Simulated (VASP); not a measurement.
## V2CuO6: structure and properties in VASP

How well does r2SCAN reproduce what experiment finds for V2CuO6? The cell is relaxed first, and properties follow on it. The steps: first try, full relaxation (r2SCAN), second relaxation, single point with fields (r2SCAN), bands along the symmetry lines (r2SCAN), density of states (r2SCAN) and electric field gradients (r2SCAN). The start is a computed cell from the Materials Project.

Calculated with VASP 6.6.1; r2SCAN, spin-polarised from a ferromagnetic start; plane waves and PAW (V_sv, Cu, O).

The experiments to compare with:

For CuV2O6, triclinic (bulk crystal), “NMR and Neutron Scattering Studies of Quasi One-Dimensional Magnet CuV2O6” (2000, arxiv:cond-mat/0004213) quotes earlier work: lattice constant b (b, C-centred triclinic cell) 3.543 Å [literature value; non-primitive cell setting, temperature not stated]; lattice constant c (c, C-centred triclinic cell) 6.478 Å [literature value; non-primitive cell setting, temperature not stated].

This is a report of a sequence of runs, with most program output left out.

### 1. Starting point

The cell holds 9 atoms: 2 V, 1 Cu and 6 O. Cell: a = 3.654 Å, b = 4.968 Å, c = 6.796 Å, α = 76.7°, β = 85.4°, γ = 74.0°.

### 2. First try

This run is made with a changed input; what comes of it follows.

The input, INCAR:

```
SYSTEM = V2CuO6
PREC = Accurate
ENCUT = 520
EDIFF = 1E-06
NELM = 84
ISMEAR = 0
SIGMA = 0.05
LREAL = .FALSE.
ALGO = Normal
METAGGA = R2SCAN
LASPH = .TRUE.
NBANDS = 53
ISPIN = 2
MAGMOM = 2 2 0.6 0 0 0 0 0 0
LMAXMIX = 4
LORBIT = 11
LWAVE = .FALSE.
LCHARG = .FALSE.
KPAR = 8
IBRION = 1
NSW = 30
ISIF = 3
EDIFFG = -0.01
POTIM = 3
```

The input, POSCAR:

```
V2CuO6
1.0
    3.6543917210      0.0000000000      0.0000000000
    1.3693141880      4.7753053801      0.0000000000
    0.5480755728      1.4656840065      6.6129012833
V Cu O
2 1 6
Direct
    0.1989040000      0.5609090000      0.6759640000
    0.8010960000      0.4390910000      0.3240360000
    0.0000000000      0.0000000000      0.0000000000
    0.0668750000      0.8799460000      0.7492270000
    0.9331250000      0.1200540000      0.2507730000
    0.2695330000      0.2905740000      0.8840410000
    0.7304670000      0.7094260000      0.1159590000
    0.2852290000      0.4451080000      0.4058540000
    0.7147710000      0.5548920000      0.5941460000
```

The input, KPOINTS:

```
Automatic mesh
0
Gamma
6 5 4
0 0 0
```

Potentials, in the order of the species: V_sv, Cu and O (PBE family, release 64).

Started as:

```console
> mpirun -np 8 vasp_std
```

The job ended after 4.5 min (8 MPI ranks of Intel Xeon 6975P-C (Granite Rapids), shared host; peak memory 5.5 GiB).

The run was stopped at its time limit, by a STOPCAR file.

By then 1 ionic step had been finished.

The fault in the input: ionic step far too long (POTIM = 3.0 and IBRION = 1). Lower POTIM, or use IBRION = 2.

### 3. Full relaxation (r2SCAN)

The start need not lie at this functional's minimum. ISIF = 3 frees volume, shape and positions, and EDIFFG sets the threshold on forces and stress at which the search stops.

INCAR: that of step 2 with these lines changed.

```diff
@@ -4,3 +4,3 @@
 EDIFF = 1E-06
-NELM = 84
+NELM = 100
 ISMEAR = 0
@@ -19,6 +19,5 @@
 KPAR = 8
-IBRION = 1
-NSW = 30
+IBRION = 2
+NSW = 60
 ISIF = 3
 EDIFFG = -0.01
-POTIM = 3
```

POSCAR is that of step 2.

KPOINTS is that of step 2.

Started as:

```console
> mpirun -np 8 vasp_std
```

Run time: 70 min. Hardware: 8 MPI ranks; peak memory 5.7 GiB; 9.1 h of CPU time.

The magnetic state follows from one typed start and may not be the lowest. Experiment finds antiferromagnetic order in this phase (below 22.6 K, arxiv:cond-mat/0004213), so this ferromagnetic run describes another state. The gap is read on the k-mesh alone, so it is an upper bound where the band edges lie off the mesh. Direct gaps are counted within one spin. The valence top and the conduction bottom belong to opposite spins. The PAW data sets were made with PBE, which is usual practice but a small mismatch for other functionals. The run keeps the 2 symmetry operations of its start, so it cannot find a distortion of lower symmetry.

Step by step (22 of 45):

| step | energy less that of the first step (eV) | largest force (eV/Å) | pressure (GPa) | volume (Å³) |
| --- | --- | --- | --- | --- |
| 1 | 0.0000 | 1.0678 | -8.00 | 115.40 |
| 3 | -0.1188 | 0.6153 | -1.88 | 112.43 |
| 5 | -0.1158 | 0.9092 | 1.62 | 109.51 |
| 7 | -0.1420 | 0.2306 | 0.30 | 110.61 |
| 9 | -0.1436 | 0.1905 | 0.24 | 110.56 |
| 11 | -0.1453 | 0.2211 | 0.07 | 109.83 |
| 14 | -0.1514 | 0.1902 | -0.30 | 109.95 |
| 16 | -0.1537 | 0.1590 | -0.72 | 109.56 |
| 18 | -0.1554 | 0.0779 | -0.19 | 109.22 |
| 20 | -0.1563 | 0.0680 | 0.09 | 108.91 |
| 22 | -0.1573 | 0.0425 | 0.06 | 108.79 |
| 24 | -0.1574 | 0.0291 | 0.01 | 108.78 |
| 26 | -0.1576 | 0.0176 | 0.01 | 108.75 |
| 28 | -0.1578 | 0.0185 | -0.01 | 108.73 |
| 30 | -0.1578 | 0.0441 | -0.03 | 108.74 |
| 32 | -0.1579 | 0.0222 | -0.09 | 108.74 |
| 35 | -0.1580 | 0.0278 | -0.09 | 108.71 |
| 37 | -0.1581 | 0.0178 | 0.07 | 108.57 |
| 39 | -0.1582 | 0.0194 | 0.02 | 108.55 |
| 41 | -0.1583 | 0.0109 | -0.01 | 108.55 |
| 43 | -0.1583 | 0.0224 | -0.07 | 108.53 |
| 45 | -0.1583 | 0.0090 | 0.02 | 108.51 |

| cell as run | before | after | change |
| --- | --- | --- | --- |
| a (Å) | 3.654 | 3.583 | -2.0 % |
| b (Å) | 4.968 | 4.887 | -1.6 % |
| c (Å) | 6.796 | 6.670 | -1.8 % |
| α (°) | 76.73 | 76.06 | -0.9 % |
| β (°) | 85.37 | 86.66 | +1.5 % |
| γ (°) | 74.00 | 73.20 | -1.1 % |
| volume (Å³/atom) | 12.82 | 12.06 | -6.0 % |

The atoms that moved most (Å, as changes of fractional coordinates times the final cell):

```
atom      dx      dy      dz  length
  O7  -0.066   0.007  -0.030   0.073
  O6   0.066  -0.007   0.030   0.073
  V1   0.028   0.001   0.009   0.029
  V2  -0.028  -0.001  -0.009   0.029
  O4   0.014   0.002  -0.013   0.019
  O5  -0.014  -0.002   0.013   0.019
  O9   0.011  -0.011   0.004   0.017
  O8  -0.011   0.011  -0.004   0.017
```

The relaxed structure:

```xyz
9
Lattice="3.5825 0.0266 -0.0465 1.3780 4.6888 0.0267 0.4616 1.5022 6.4822" Properties=species:S:1:pos:R:3 pbc="T T T"
V     1.8254    3.6518    4.3964
V     3.5967    2.5659    2.0660
Cu    0.0000    0.0000    0.0000
O     1.8120    5.2548    4.8644
O     3.6102    0.9628    1.5980
O     1.8400    2.6906    5.7557
O     3.5821    3.5270    0.7067
O     1.8114    2.7156    2.6250
O     3.6107    3.5020    3.8374
```

A gap read on the k-mesh alone can miss the band edges.

This step gave:

```yaml
electrons: 73
bands: 53
irreducible_k_points: 62
symmetry_operations: 2
free_energy_toten: -94.0145 eV
fermi_energy: 2.342 eV
pressure: 0.02482 GPa
moment_of_the_cell_from_the_last_line_of_the_log: 1 μB
metallic: no
valence_top_at_k: 0.5, 0, 0.5
conduction_bottom_at_k: 0.3333, 0, 0
least_direct_gap_on_the_k_mesh_within_one_spin: 1.626 eV
scf_cycles_over_all_ionic_steps: 335
gap_on_the_k_mesh: 1.276 eV
```

Spin moment in the PAW sphere by atom:

```csv
atom,spin moment in the PAW sphere (μB)
V1,0.042
V2,0.042
Cu3,0.641
O4,0.060
O5,0.060
O6,0.062
O7,0.062
O8,0.006
O9,0.006
```

It ends with a largest force of 0.009 eV/Å and a pressure of 0.02 GPa.

### 4. Second relaxation

The basis stayed that of the start cell while the cell moved. A rerun from the cell reached resets it; the error of the finite cutoff stays. The mesh changes with the cell too.

INCAR is that of step 3.

The input, POSCAR:

```
V2CuO6
1.0
    3.5825453572      0.0266458448     -0.0464910856
    1.3779804542      4.6887932664      0.0266600617
    0.4616063996      1.5022066223      6.4821819597
V Cu O
2 1 6
Direct
    0.2066041734      0.5606313499      0.6774020404
    0.7933958266      0.4393686501      0.3225979596
    0.0000000000      0.0000000000      0.0000000000
    0.0706628078      0.8809002492      0.7473038779
    0.9293371922      0.1190997508      0.2526961221
    0.2885195813      0.2874416345      0.8888130900
    0.7114804187      0.7125583655      0.1111869100
    0.2811830150      0.4477831023      0.4051259496
    0.7188169850      0.5522168977      0.5948740504
```

The input, KPOINTS:

```
Automatic mesh
0
Gamma
7 5 4
0 0 0
```

Started as:

```console
> mpirun -np 8 vasp_std
```

Wall time 3.1 min (8 MPI ranks); peak memory 5.4 GiB; 24 min of CPU time.

Little changed from the start: no atom moved by 0.005 Å and no cell edge by 0.1 %.

This step gave:

| Quantity | Value |
| --- | --- |
| irreducible k-points | 71 |
| free energy (TOTEN) | -94.0046 eV |
| Fermi energy | 2.343 eV |
| pressure | -0.02723 GPa |
| valence top at k | 0.4286, 0, 0.5 |
| conduction bottom at k | 0.2857, 0, 0 |
| least direct gap on the k-mesh, within one spin | 1.628 eV |
| SCF cycles over all ionic steps | 18 |
| gap on the k-mesh | 1.280 eV |

It ends with a largest force of 0.009 eV/Å and a pressure of -0.03 GPa. The volume moved by under 0.01 %: the run met its threshold at the first step.

### 5. Single point with fields (r2SCAN)

The relaxed cell gets a fresh self-consistent run, on a basis set for its own volume, to fix the density and to check the remaining stress.

INCAR: that of step 4 with these lines changed.

```diff
@@ -17,7 +17,5 @@
 LWAVE = .FALSE.
-LCHARG = .FALSE.
-KPAR = 8
-IBRION = 2
-NSW = 60
-ISIF = 3
-EDIFFG = -0.01
+LCHARG = .TRUE.
+ISIF = 2
+LELF = .TRUE.
+LVHAR = .TRUE.
```

POSCAR is that of step 4.

KPOINTS is that of step 4.

Started as:

```console
> mpirun -np 8 vasp_std
```

Run time: 3.6 min. Hardware: 8 MPI ranks; peak memory 2.1 GiB.

With spin, VASP writes an ELF for each channel.

Numbers from this step:

| Property | Result |
| --- | --- |
| SCF cycles | 19 |
| bands | 56 |
| Fermi energy | 2.186 eV |
| pressure | 0.01193 GPa |

Valence electrons inside each PAW sphere by angular momentum. Sphere charges, by row:

| atom | s (e) | p (e) | d (e) | tot (e) |
| --- | --- | --- | --- | --- |
| V1 | 2.367 | 6.418 | 3.113 | 11.9 |
| V2 | 2.367 | 6.418 | 3.113 | 11.9 |
| Cu3 | 0.348 | 0.396 | 9.044 | 9.788 |
| O4 | 1.591 | 3.441 | 0 | 5.033 |
| O5 | 1.591 | 3.441 | 0 | 5.033 |
| O6 | 1.593 | 3.435 | 0 | 5.028 |
| O7 | 1.593 | 3.435 | 0 | 5.028 |
| O8 | 1.576 | 3.53 | 0 | 5.107 |
| O9 | 1.576 | 3.53 | 0 | 5.107 |

Spin density in the ac plane at fractional y = 0.439, with atoms of V and O within 0.2 Å of it.

Ten even steps from '0' (-0.51 × 1e-2 e/Å³) to '9' (4.25 × 1e-2 e/Å³), each cell a mean:
```
11111111111111
11112211111111
11124321111111
10036532111111
10026642111111
11015531111111
11245311111111
11365101111111
11122101112211
11111111112211
11111111111111
11111111110011
10012111111111
11012111111342
11112101234773
11111001247983
21111111126875
11111111125533
11111111123211
01111111122100
00111111111100
01111111111100
01111111111100
11111111111111
```
Columns run along a (3.6 Å), rows up along c (6.7 Å). Atoms in or near the plane, at fractional coordinates: V at (0.79, 0.32), O at (0.28, 0.41).

Electrostatic potential energy in the ac plane at fractional y = 0.439, with atoms of V and O within 0.2 Å of it. With pseudopotentials it is smooth inside the atoms' cores, unlike the true potential.

Ten even steps from '_' (-54 eV) to '@' (7 eV), each cell a mean:
```
@@@@@@@@@@@@@@@@@@@@@@@@@@@@
@@@@@@@@@@@@@@@@@@@@@@@@@@@@
@@@@%%%%%%@@@@@@@@@@@@@@@@@@
@@%%%%####%%@@@@@@@@@@@@@@@@
%%%%**++**##%%@@@@@@@@@@@@@@
%%**==::--==**%%@@@@@@@@@@@@
##++::....--++%%@@@@@@@@@@@@
%%++--....--++%%%%%%####%%%%
%%**==----==**%%%%##++++##%%
%%%%##****##%%%%%%##++++##%%
@@%%%%%%%%%%%%@@@@%%%%##%%@@
@@@@%%####%%%%@@@@%%%%%%%%%%
%%%%++....--##%%%%##****##%%
####--______==%%##++--::--++
**##--______==##++::______::
==####--::==####==__________
==##%%%%%%%%%%##==..________
++%%@@@@@@@@@@%%**--______::
##%%@@@@@@@@@@%%%%**==----++
%%@@@@@@@@@@@@@@@@%%%%####%%
@@@@@@@@@@@@@@@@@@@@@@@@@@@@
@@@@@@@@@@@@@@@@@@@@@@@@@@@@
@@@@@@@@@@@@@@@@@@@@@@@@@@@@
@@@@@@@@@@@@@@@@@@@@@@@@@@@@
```
Columns run along a (3.6 Å; values clipped at the 3rd and 97th percentile), rows up along c (6.7 Å). Atoms in or near the plane, at fractional coordinates: V at (0.79, 0.32), O at (0.28, 0.41).

ELF of up spins in the ac plane at fractional y = 0.439, with atoms of V and O within 0.2 Å of it. It is the smooth field of the valence electrons, not physical close to the nuclei.

Ten even steps from '_' (0.01) to '@' (0.83), each cell a mean:
```
::++##%%##**==..____________
++##@@@@@@%%**--__________::
**%%@@@@@@%%##==..________--
++####%%####**--__________::
::--======--::..____....__..
__::--====--..__..--++==--..
..::++****==::..==##%%%%**--
..::++####++::::##@@@@@@@@**
::..--++++--..--%%@@@@@@@@%%
--__..::::..__::##@@@@@@@@%%
....--====--....==%%@@@@%%**
..--##@@@@%%++....==**##++::
::##@@@@%%@@@@==......::..__
--%%@@**++##@@**::::++++==::
--##@@##**%%@@**--**%%%%##++
--++@@@@@@@@@@====####**####
--::**@@@@@@##::--########%%
::__::++****--__..++##%%##**
______::::::..____..--====::
______________________....__
____________________........
____________________......__
______....__________________
__..--====--..______________
```
Columns run along a (3.6 Å), rows up along c (6.7 Å). Atoms in or near the plane, at fractional coordinates: V at (0.79, 0.32), O at (0.28, 0.41).

In this run the pressure is 0.01 GPa, small enough to go on.

### 6. Bands along the symmetry lines (r2SCAN)

Levels along the symmetry lines show where the bands peak and cross; KPOINTS_OPT computes them in the converged potential.

The input, INCAR:

```
SYSTEM = V2CuO6
PREC = Accurate
ENCUT = 520
EDIFF = 1E-06
NELM = 100
ISMEAR = 0
SIGMA = 0.05
LREAL = .FALSE.
ALGO = Normal
METAGGA = R2SCAN
LASPH = .TRUE.
NBANDS = 64
ISPIN = 2
MAGMOM = 0.042 0.042 0.64 0.06 0.06 0.062 0.062 0.006 0.006
LMAXMIX = 4
LORBIT = 11
LWAVE = .FALSE.
LCHARG = .FALSE.
KPAR = 8
```

POSCAR is that of step 5.

KPOINTS is that of step 5.

The input, KPOINTS_OPT:

```
Line mode
12
Line-mode
Reciprocal
  0.50000000   0.00000000   0.00000000 X
  0.00000000   0.00000000   0.00000000 GAMMA

  0.00000000   0.00000000   0.00000000 GAMMA
  0.00000000   0.00000000  -0.50000000 Y

  0.50000000   0.00000000  -0.50000000 L
  0.00000000   0.00000000   0.00000000 GAMMA

  0.00000000   0.00000000   0.00000000 GAMMA
  0.00000000   0.50000000   0.50000000 Z

  0.50000000   0.50000000   0.50000000 N
  0.00000000   0.00000000   0.00000000 GAMMA

  0.00000000   0.00000000   0.00000000 GAMMA
  0.00000000   0.50000000   0.00000000 M

  0.50000000   0.50000000   0.00000000 R
  0.00000000   0.00000000   0.00000000 GAMMA
```

Started as:

```console
> mpirun -np 8 vasp_std
```

The job ended after 5.5 min (8 MPI ranks; peak memory 9.5 GiB).

The cell holds one magnetic atom, so no antiferromagnetic order fits into it.

Numbers from this step:

```yaml
scf_cycles: 18
bands: 64
fermi_energy: 2.362 eV
pressure: 0.002373 GPa
least_gap_on_mesh_and_path: 1.270 eV
least_direct_gap_on_mesh_and_path: 1.626 eV
valence_top_at_k: 0.5, 0, -0.5
conduction_bottom_at_k: 0.1818, 0.1818, 0
```

Spin up. Electronic bands along the path, in eV, zero at the valence-band top; v1 is the highest filled band, c1 the lowest empty one:

```csv
point,v4,v3,v2,v1,c1,c2,c3,c4
X,-1.32,-1.18,-0.76,-0.26,2.28,2.29,3.37,3.46
0.55 of the way,-1.24,-1.15,-0.90,-0.38,2.64,2.77,3.01,3.03
Γ,-1.40,-1.32,-0.84,-0.31,2.44,2.91,3.38,3.60
0.55 of the way,-1.36,-1.30,-0.84,-0.30,2.50,2.86,3.36,3.62
Y,-1.34,-1.28,-0.84,-0.29,2.56,2.81,3.34,3.65
jump to L,-1.14,-1.05,-0.88,0.00,2.31,2.44,3.29,3.32
0.45 of the way,-1.28,-0.98,-0.84,-0.25,2.49,2.66,3.02,3.19
Γ,-1.40,-1.32,-0.84,-0.31,2.44,2.91,3.38,3.60
0.55 of the way,-1.25,-1.06,-0.87,-0.30,2.61,2.83,3.31,3.55
Z,-1.22,-1.15,-0.80,-0.06,2.64,2.89,3.18,3.47
jump to N,-1.18,-1.05,-0.61,-0.04,2.32,2.44,3.10,3.20
0.55 of the way,-1.21,-0.95,-0.84,-0.38,2.60,2.80,2.94,3.05
Γ,-1.40,-1.32,-0.84,-0.31,2.44,2.91,3.38,3.60
0.45 of the way,-1.25,-1.11,-0.86,-0.30,2.55,2.88,3.35,3.60
M,-1.16,-0.99,-0.77,-0.14,2.72,2.82,3.25,3.61
jump to R,-1.16,-0.97,-0.87,-0.05,2.29,2.33,3.23,3.48
0.55 of the way,-1.19,-1.00,-0.90,-0.40,2.65,2.89,2.91,3.02
Γ,-1.40,-1.32,-0.84,-0.31,2.44,2.91,3.38,3.60
```

Of the projections kept (V, Cu, O), the largest for each band there; the rest of the weight can lie on other orbitals:

```
point      v4       v3       v2      v1      c1      c2      c3      c4
    X  O 0.97  Cu 0.58   O 0.54  O 0.54  V 0.89  V 0.85  V 0.80  V 0.75
    Γ  O 0.52  Cu 0.56  Cu 0.56  O 0.50  V 0.80  V 0.73  V 0.85  V 0.73
    Y  O 0.98  Cu 0.57  Cu 0.55  O 0.49  V 0.82  V 0.71  V 0.84  V 0.72
    L  O 0.97  Cu 0.50  Cu 0.50  O 0.60  V 0.87  V 0.81  V 0.80  V 0.79
    Γ  O 0.52  Cu 0.56  Cu 0.56  O 0.50  V 0.80  V 0.73  V 0.85  V 0.73
    Z  O 0.98  Cu 0.54  Cu 0.59  O 0.50  V 0.75  V 0.72  V 0.86  V 0.76
```

Spin down. Electronic bands along the path, in eV, zero at the valence-band top; v1 is the highest filled band, c1 the lowest empty one:

```
          point     v4     v3     v2     v1    c1    c2    c3    c4
              X  -1.19  -1.05  -0.79  -0.32  1.30  2.32  2.39  3.41
0.55 of the way  -1.15  -1.00  -0.80  -0.48  1.28  2.73  2.88  3.06
              Γ  -1.32  -1.00  -0.96  -0.34  1.34  2.51  3.04  3.44
0.55 of the way  -1.32  -1.01  -0.88  -0.35  1.33  2.57  2.98  3.45
              Y  -1.28  -1.03  -0.83  -0.35  1.33  2.62  2.92  3.44
      jump to L  -1.06  -0.86  -0.74  -0.41  1.41  2.36  2.63  3.36
0.45 of the way  -1.02  -0.88  -0.63  -0.48  1.31  2.60  2.73  3.08
              Γ  -1.32  -1.00  -0.96  -0.34  1.34  2.51  3.04  3.44
0.55 of the way  -1.15  -0.90  -0.87  -0.36  1.42  2.69  2.94  3.41
              Z  -1.07  -1.07  -0.82  -0.30  1.56  2.70  3.05  3.24
      jump to N  -1.08  -0.90  -0.73  -0.27  1.49  2.38  2.65  3.21
0.55 of the way  -1.07  -0.95  -0.71  -0.46  1.32  2.70  2.90  3.00
              Γ  -1.32  -1.00  -0.96  -0.34  1.34  2.51  3.04  3.44
0.45 of the way  -1.16  -0.91  -0.90  -0.36  1.39  2.63  2.99  3.41
              M  -1.11  -0.86  -0.82  -0.30  1.52  2.88  2.89  3.32
      jump to R  -1.05  -1.03  -0.65  -0.43  1.58  2.40  2.40  3.31
0.55 of the way  -1.14  -0.94  -0.76  -0.45  1.28  2.76  2.93  3.05
              Γ  -1.32  -1.00  -0.96  -0.34  1.34  2.51  3.04  3.44
```

Of the projections kept (V, Cu, O), the largest for each band there; the rest of the weight can lie on other orbitals:

```
point       v4       v3       v2       v1       c1      c2      c3      c4
    X  Cu 0.85   O 0.53  Cu 0.60  Cu 0.65  Cu 0.56  V 0.89  V 0.82  V 0.80
    Γ   O 0.46  Cu 0.74  Cu 0.66  Cu 0.69  Cu 0.60  V 0.80  V 0.69  V 0.85
    Y   O 0.98  Cu 0.80  Cu 0.58  Cu 0.68  Cu 0.58  V 0.82  V 0.68  V 0.80
    L   O 0.97   O 0.60  Cu 0.61  Cu 0.76  Cu 0.49  V 0.87  V 0.72  V 0.79
    Γ   O 0.46  Cu 0.74  Cu 0.66  Cu 0.69  Cu 0.60  V 0.80  V 0.69  V 0.85
    Z  Cu 0.69   O 0.97  Cu 0.66  Cu 0.68  Cu 0.57  V 0.74  V 0.66  V 0.86
```

The path finds the gap of the mesh within 0.02 eV, so the mesh comes close to both band edges.

[end of part 1 of 2]

[Lines on the potential files, build, host, timing and source positions are cut from VASP's logs without a mark.]

[Logs are printed without paths, hosts, clocks, repeated set-up lines and the standing remarks that a program may print on its own settings, such as how far it seeks lower states.]

[Hosts, paths, dates, database ids (printed as entryN), source tags and the programs' standing remarks are cut or masked in the printed files.]

[A measured line is paired with the nearest computed mode of its activity, which favours agreement.]

[In band tables of VASP the shares of atoms and orbitals are scaled to a sum of 1 inside the atoms' spheres.]
